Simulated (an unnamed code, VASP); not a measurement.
# Cross-check of CaF2 (Fluorite) between VASP and the unnamed code

Wanted: the spread between two codes on one cell, functional and k mesh.

Program: the unnamed code. Level of theory: plane waves, with VASP 6.6.1 beside it; zone-centre phonons at PBE and relaxation of cell and atoms at PBEsol with D3(BJ). Results are calculated unless marked as measured.

## 1. Set-up

Symmetry: Fm-3m, No. 225, cubic system. The conventional cell has a = 5.514 Å, b = 5.514 Å, c = 5.514 Å, α = 90.00°, β = 90.00°, γ = 90.00°. Ca has 8 F at 2.39 Å nearest. Nearest to F lie 4 Ca at 2.39 Å. Farther neighbours and most contacts between anions are not listed.

## 2. The unnamed code: zone-centre phonons, PBE

The unnamed code runs on its default PAW (the set named soft_2) files.

Second derivatives magnify differences that forces hide, and they need a tight electronic threshold.

Contents of input.yaml:

```yaml
crystal:
  lattice:
    - [0.0, 2.7569535831, 2.7569535831]
    - [2.7569535831, 0.0, 2.7569535831]
    - [2.7569535831, 2.7569535831, 0.0]
  atoms:
    - { symbol: Ca, position: [0.0, 0.0, 0.0] }
    - { symbol: F, position: [0.75, 0.75, 0.75] }
    - { symbol: F, position: [0.25, 0.25, 0.25] }
hamiltonian:
  xc: pbe
  pseudopotentials: { kind: paw }
kpoints:
  mp_grid: { grid: [8, 8, 8] }
scf:
  occupations: { method: fixed }
phonons:
  method: dfpt
  qpoints: [[0, 0, 0]]
  dielectric: true
  rigid_motions: translations
```

Started as:

```console
$ dft run input.yaml --threads 4 --pin off --max-ram 9216MiB --backend cpu --events-out ev --progress --plain --runs-dir out
```

Numbers of over 12 decimals in the logs are rounded to 6 here.

Output:

```text
Engine: dft, x86_64-unknown-linux-gnu
Pseudopotentials: kind: paw
Pseudopotential: Ca, paw, valence charge 10, recommended cutoff 420 eV (normal), Ca.paw
Pseudopotential: F, paw, valence charge 7, recommended cutoff 420 eV (normal), F.paw
Functional definition: PBE
  parameter kappa = 0.804
  parameter beta = 0.066725
  exchange = pbe_x(kappa = kappa, mu = beta*pi^2/3)
  correlation = pbe_c(beta = beta)
Crystal: 3 atoms, lattice volume = 41.910 Å³
Basis set: ecut = 420 eV, 869 PW (Γ), exchange–correlation on 54×54×54 points (8 copies of the dense FFT grid, shifted against one another)
Bands: 16, of which v1, the nominal top of the filled ones, is band 12 counted from 1 (11 counted from 0)
Symmetry: 48 space group operations
k-points: 95 of 512 (irreducible under 4 space group operations, time reversal used)
Non-local potential: Ca, projectors of the file, l = 0: 3, l = 1: 2, l = 2: 2
Non-local potential: F, projectors of the file, l = 0: 2, l = 1: 2, l = 2: 1
PAW form: soft (Blöchl's): semilocal exchange-correlation on the pseudo side does not see the compensation charge
PAW one-centre angular grid: Ca, 110 points (default); XC on 64 Gauss nodes
PAW one-centre angular grid: F, 110 points (default); XC on 64 Gauss nodes
Initial density: superposition of atomic densities (neutral atoms: chi_scale 0, normalization atom), corrected by the library's trained network
Initial wavefunctions: pseudopotential atomic-orbital guess
Functional: x = pbe(κ = 0.804, μ = 0.219515), c = pbe(β = 0.066725)
SCF iter   1: F=—  HF=-3439.810403 eV  |F-HF|=—  |Δ(HF+E_count)|=         —  Δρ=7.09e-4  dr2=1.17e-4  ethr=1.77e-3  ⟨swp⟩=4.5  Hψ=7721  notcnv=0  defer=92
preconditioner: auto → none  [insulator: Δε(μ)=7.133 eV  Ē_g=18.276 eV  n_scr=14 (ndim 8)  ℏωp=26.9 eV  f_vac=0.127  ε∞_Penn≈3.2]
SCF iter   2: F=—  HF=-3439.810710 eV  |F-HF|=—  |Δ(HF+E_count)|=   3.07e-4  Δρ=9.89e-4  dr2=3.07e-4  ethr=4.89e-7  ⟨swp⟩=2.5  Hψ=3729  notcnv=0  defer=185
SCF iter   3: F=—  HF=-3439.810662 eV  |F-HF|=—  |Δ(HF+E_count)|=   4.85e-5  Δρ=3.93e-4  dr2=5.36e-5  ethr=4.89e-7  ⟨swp⟩=2.0  Hψ=2166  notcnv=0  defer=140
SCF iter   4: F=—  HF=-3439.810696 eV  |F-HF|=—  |Δ(HF+E_count)|=   3.41e-5  Δρ=5.48e-5  dr2=5.52e-7  ethr=2.23e-7  ⟨swp⟩=2.0  Hψ=2289  notcnv=0  defer=170
SCF iter   5: F=—  HF=-3439.810700 eV  |F-HF|=—  |Δ(HF+E_count)|=   3.81e-6  Δρ=2.56e-5  dr2=2.09e-7  ethr=2.30e-9  ⟨swp⟩=2.0  Hψ=2613  notcnv=0  defer=1
SCF iter   6: F=—  HF=-3439.810699 eV  |F-HF|=—  |Δ(HF+E_count)|=   2.57e-8  Δρ=1.48e-5  dr2=7.64e-8  ethr=8.72e-10  ⟨swp⟩=1.0  Hψ=1520  notcnv=0  defer=1
SCF iter   7: F=—  HF=-3439.810699 eV  |F-HF|=—  |Δ(HF+E_count)|=   1.71e-8  Δρ=6.42e-6  dr2=1.58e-8  ethr=3.18e-10  ⟨swp⟩=2.3  Hψ=1902  notcnv=0  defer=1
SCF iter   8: F=—  HF=-3439.810699 eV  |F-HF|=—  |Δ(HF+E_count)|=   4.09e-9  Δρ=2.87e-6  dr2=3.25e-9  ethr=6.60e-11  ⟨swp⟩=2.3  Hψ=1977  notcnv=0  defer=1
SCF iter   9: F=—  HF=-3439.810699 eV  |F-HF|=—  |Δ(HF+E_count)|=  9.44e-10  Δρ=9.63e-7  dr2=3.70e-10  ethr=1.35e-11  ⟨swp⟩=2.3  Hψ=2111  notcnv=0  defer=1
SCF iter  10: F=-3439.810699 eV  HF=-3439.810699 eV  |F-HF|=9.09e-13  |Δ(HF+E_count)|=  1.22e-10  Δρ=3.22e-8  dr2=3.40e-13  ethr=1.00e-12  ⟨swp⟩=7.9  Hψ=9565  notcnv=0
SCF 1 converged in 10 iterations: F = -3439.810699 eV  dr2 = 3.40e-13
  greatest PAW one-centre occupation: 0.995 electrons in one spin orbital (limit 2), on the Ca atom at site 0 (counted from 0), in its partial waves of l = 0
DFPT response loops at Γ: preconditioner auto → none (the input reference at scf.mixing.eps_inf says where Resta's filter doesn't serve); β = 0.50; Broyden in place of MSR1
SCF converged after 10 iterations
Free energy (F): -3439.810699 eV
Harris-Foulkes:  -3439.810699 eV  (|F-HF|=9.09e-13)
Internal energy: -3439.810699 eV  (E = F + TS)
E sigma→0 (E₀):  -3439.810699 eV
Fermi energy:    3.057641 eV
--- Per-component energies (eV) ---
  E_band       = -193.361198
  E_kinetic    = 693.014042
  E_local      = -1811.712342  (includes V_loc(G=0)·N_el)
  E_nonlocal   = 209.996038
  E_hartree    = 645.155565
  E_xc         = -298.805531
  E_vxc        = -378.268759  (∫ρ·V_xc dr)
  E_paw        = -1259.448704  (= ΣΔE_a)
  E_vpaw       = -196.705373  (= ΣTr[D̂ρ^β])
  E_aug_tail   = 0.004082  (compensation charges beyond the density's cutoff)
  E_ewald      = -1618.013850
  E_smearing   = -0.000000  (= −TS)
  E_closure    = 0.000000  (closes the sum)
  Σ components = -3439.810699   (vs F -3439.810699, Δ=0.00e0)
--- Band table (eV; the first three rows and the last of 95) ---
  k-point 0: bands = [... 8 lower, 1.0405, 2.8062, 2.8062, 2.8062, 10.1904, 12.1151, 12.1151, 14.0590]
  k-point 1: bands = [... 8 lower, 1.1595, 2.6325, 2.7381, 2.7381, 10.5838, 12.1448, 12.1448, 13.9169]
  k-point 2: bands = [... 8 lower, 1.4393, 2.2671, 2.5628, 2.5628, 11.4822, 12.2162, 12.2162, 13.6894]
  k-point 94: bands = [... 8 lower, 2.0474, 2.0474, 2.7932, 2.9715, 11.4136, 12.6625, 12.8188, 12.8188]
--- Phonons (Γ-DFPT): 2 representative perturbations + reference, on 95 of 512 k-points (Σ response iterations 8) ---
  k mesh reduced under 4 symmetry operations, with k and −k counted as one. Each operation leaves every solved perturbation unchanged. A smaller set is not considered because the run solves the response to a homogeneous field
  ASR residual: 1.029e-4 → 0.000e0 eV/Å²; symmetrization residual: 1.236e-6 eV/Å²
  ASR residual per site (eV/Å²): 1.03e-4 2.49e-5 2.49e-5
  Γ frequencies (cm⁻¹): 0.00 0.00 0.00 227.23 227.23 227.23 304.99 304.99 304.99
  ε∞ (high-frequency dielectric tensor):
        2.263404     0.000000     0.000000
        0.000000     2.263404     0.000000
       -0.000000     0.000000     2.263404
  ε⁰ (static dielectric tensor: ions relaxed, cell fixed):
        8.781826     0.000000    -0.000000
        0.000000     8.781826    -0.000000
       -0.000000    -0.000000     8.781826
  ε⁰ − ε∞ (ionic part):
        6.518422     0.000000    -0.000000
        0.000000     6.518422    -0.000000
       -0.000000    -0.000000     6.518422
  softest optical mode at Γ: 227.23 cm⁻¹; the repairs (sum rule, projections) moved no ω² at Γ by more than (0.93 cm⁻¹)²
  Born effective charges Z* (e; rows j = field, columns β = displacement):
    site 0:
         2.36461    0.00000   -0.00000
         0.00000    2.36461    0.00000
         0.00000   -0.00000    2.36461
    site 1:
        -1.18230   -0.00000    0.00000
        -0.00000   -1.18230   -0.00000
         0.00000    0.00000   -1.18230
    site 2:
        -1.18230   -0.00000    0.00000
        -0.00000   -1.18230   -0.00000
         0.00000    0.00000   -1.18230
  Z* charge neutrality: 5.343e-5 e pre-enforcement
  k-mesh period / interband length: 31.2 Å / 0.86 Å = 36.32 at k = (0.0000, 0.0000, 0.0000), direct gap 7.384 eV — 14 or more, which is no proof of convergence
  optical modes at Γ without the LO–TO term, one row a degenerate level:
      ω (cm⁻¹)  modes    IR ((D/Å)²/amu)
        227.23      3            19.8408
        304.99      3             0.0000
  optical modes at Γ + LO–TO along q̂ = [1.0000, 0.0000, 0.0000]:
      ω (cm⁻¹)  modes    IR ((D/Å)²/amu)
        227.23      2            13.2272
        304.99      3             0.0000
        447.59      1             6.6136
  optical modes at Γ + LO–TO along q̂ = [0.0000, 1.0000, 0.0000]:
      ω (cm⁻¹)  modes    IR ((D/Å)²/amu)
        227.23      2            13.2272
        304.99      3             0.0000
        447.59      1             6.6136
  optical modes at Γ + LO–TO along q̂ = [0.0000, 0.0000, 1.0000]:
      ω (cm⁻¹)  modes    IR ((D/Å)²/amu)
        227.23      2            13.2272
        304.99      3             0.0000
        447.59      1             6.6136
--- Phonons (arbitrary-q DFPT): 1 explicit q-point ---
  q = [0, 0, 0] (of the zone-centre solve; hermiticity 5.89e-7, symmetrization 1.51e-9): -0.00 0.00 0.00 227.23 227.23 227.23 304.99 304.99 304.99
  sum rule: each row above includes the acoustic sum rule's correction from the zone centre's row sums; it moved no ω² by more than (0.84 cm⁻¹)²
```

The job ended after 6.3 s (4 threads of Intel Xeon Platinum 8559C (Emerald Rapids), shared host; peak memory 0.59 GiB).

Reading the cycles: dr2 is the Hartree energy of the density residual (eV), the measure of convergence; HF is the Harris–Foulkes estimate of the energy, which meets the free energy F at convergence.

(Part 1 of 3 ends here.)

[Lines on the potential files, build, host, timing and source positions are cut from VASP's logs without a mark.]

[Logs are printed without paths, hosts, clocks, repeated set-up lines and the standing remarks that a program may print on its own settings, such as how far it seeks lower states.]

[Hosts, paths, dates, database ids (printed as entryN), source tags and the programs' standing remarks are cut or masked in the printed files.]
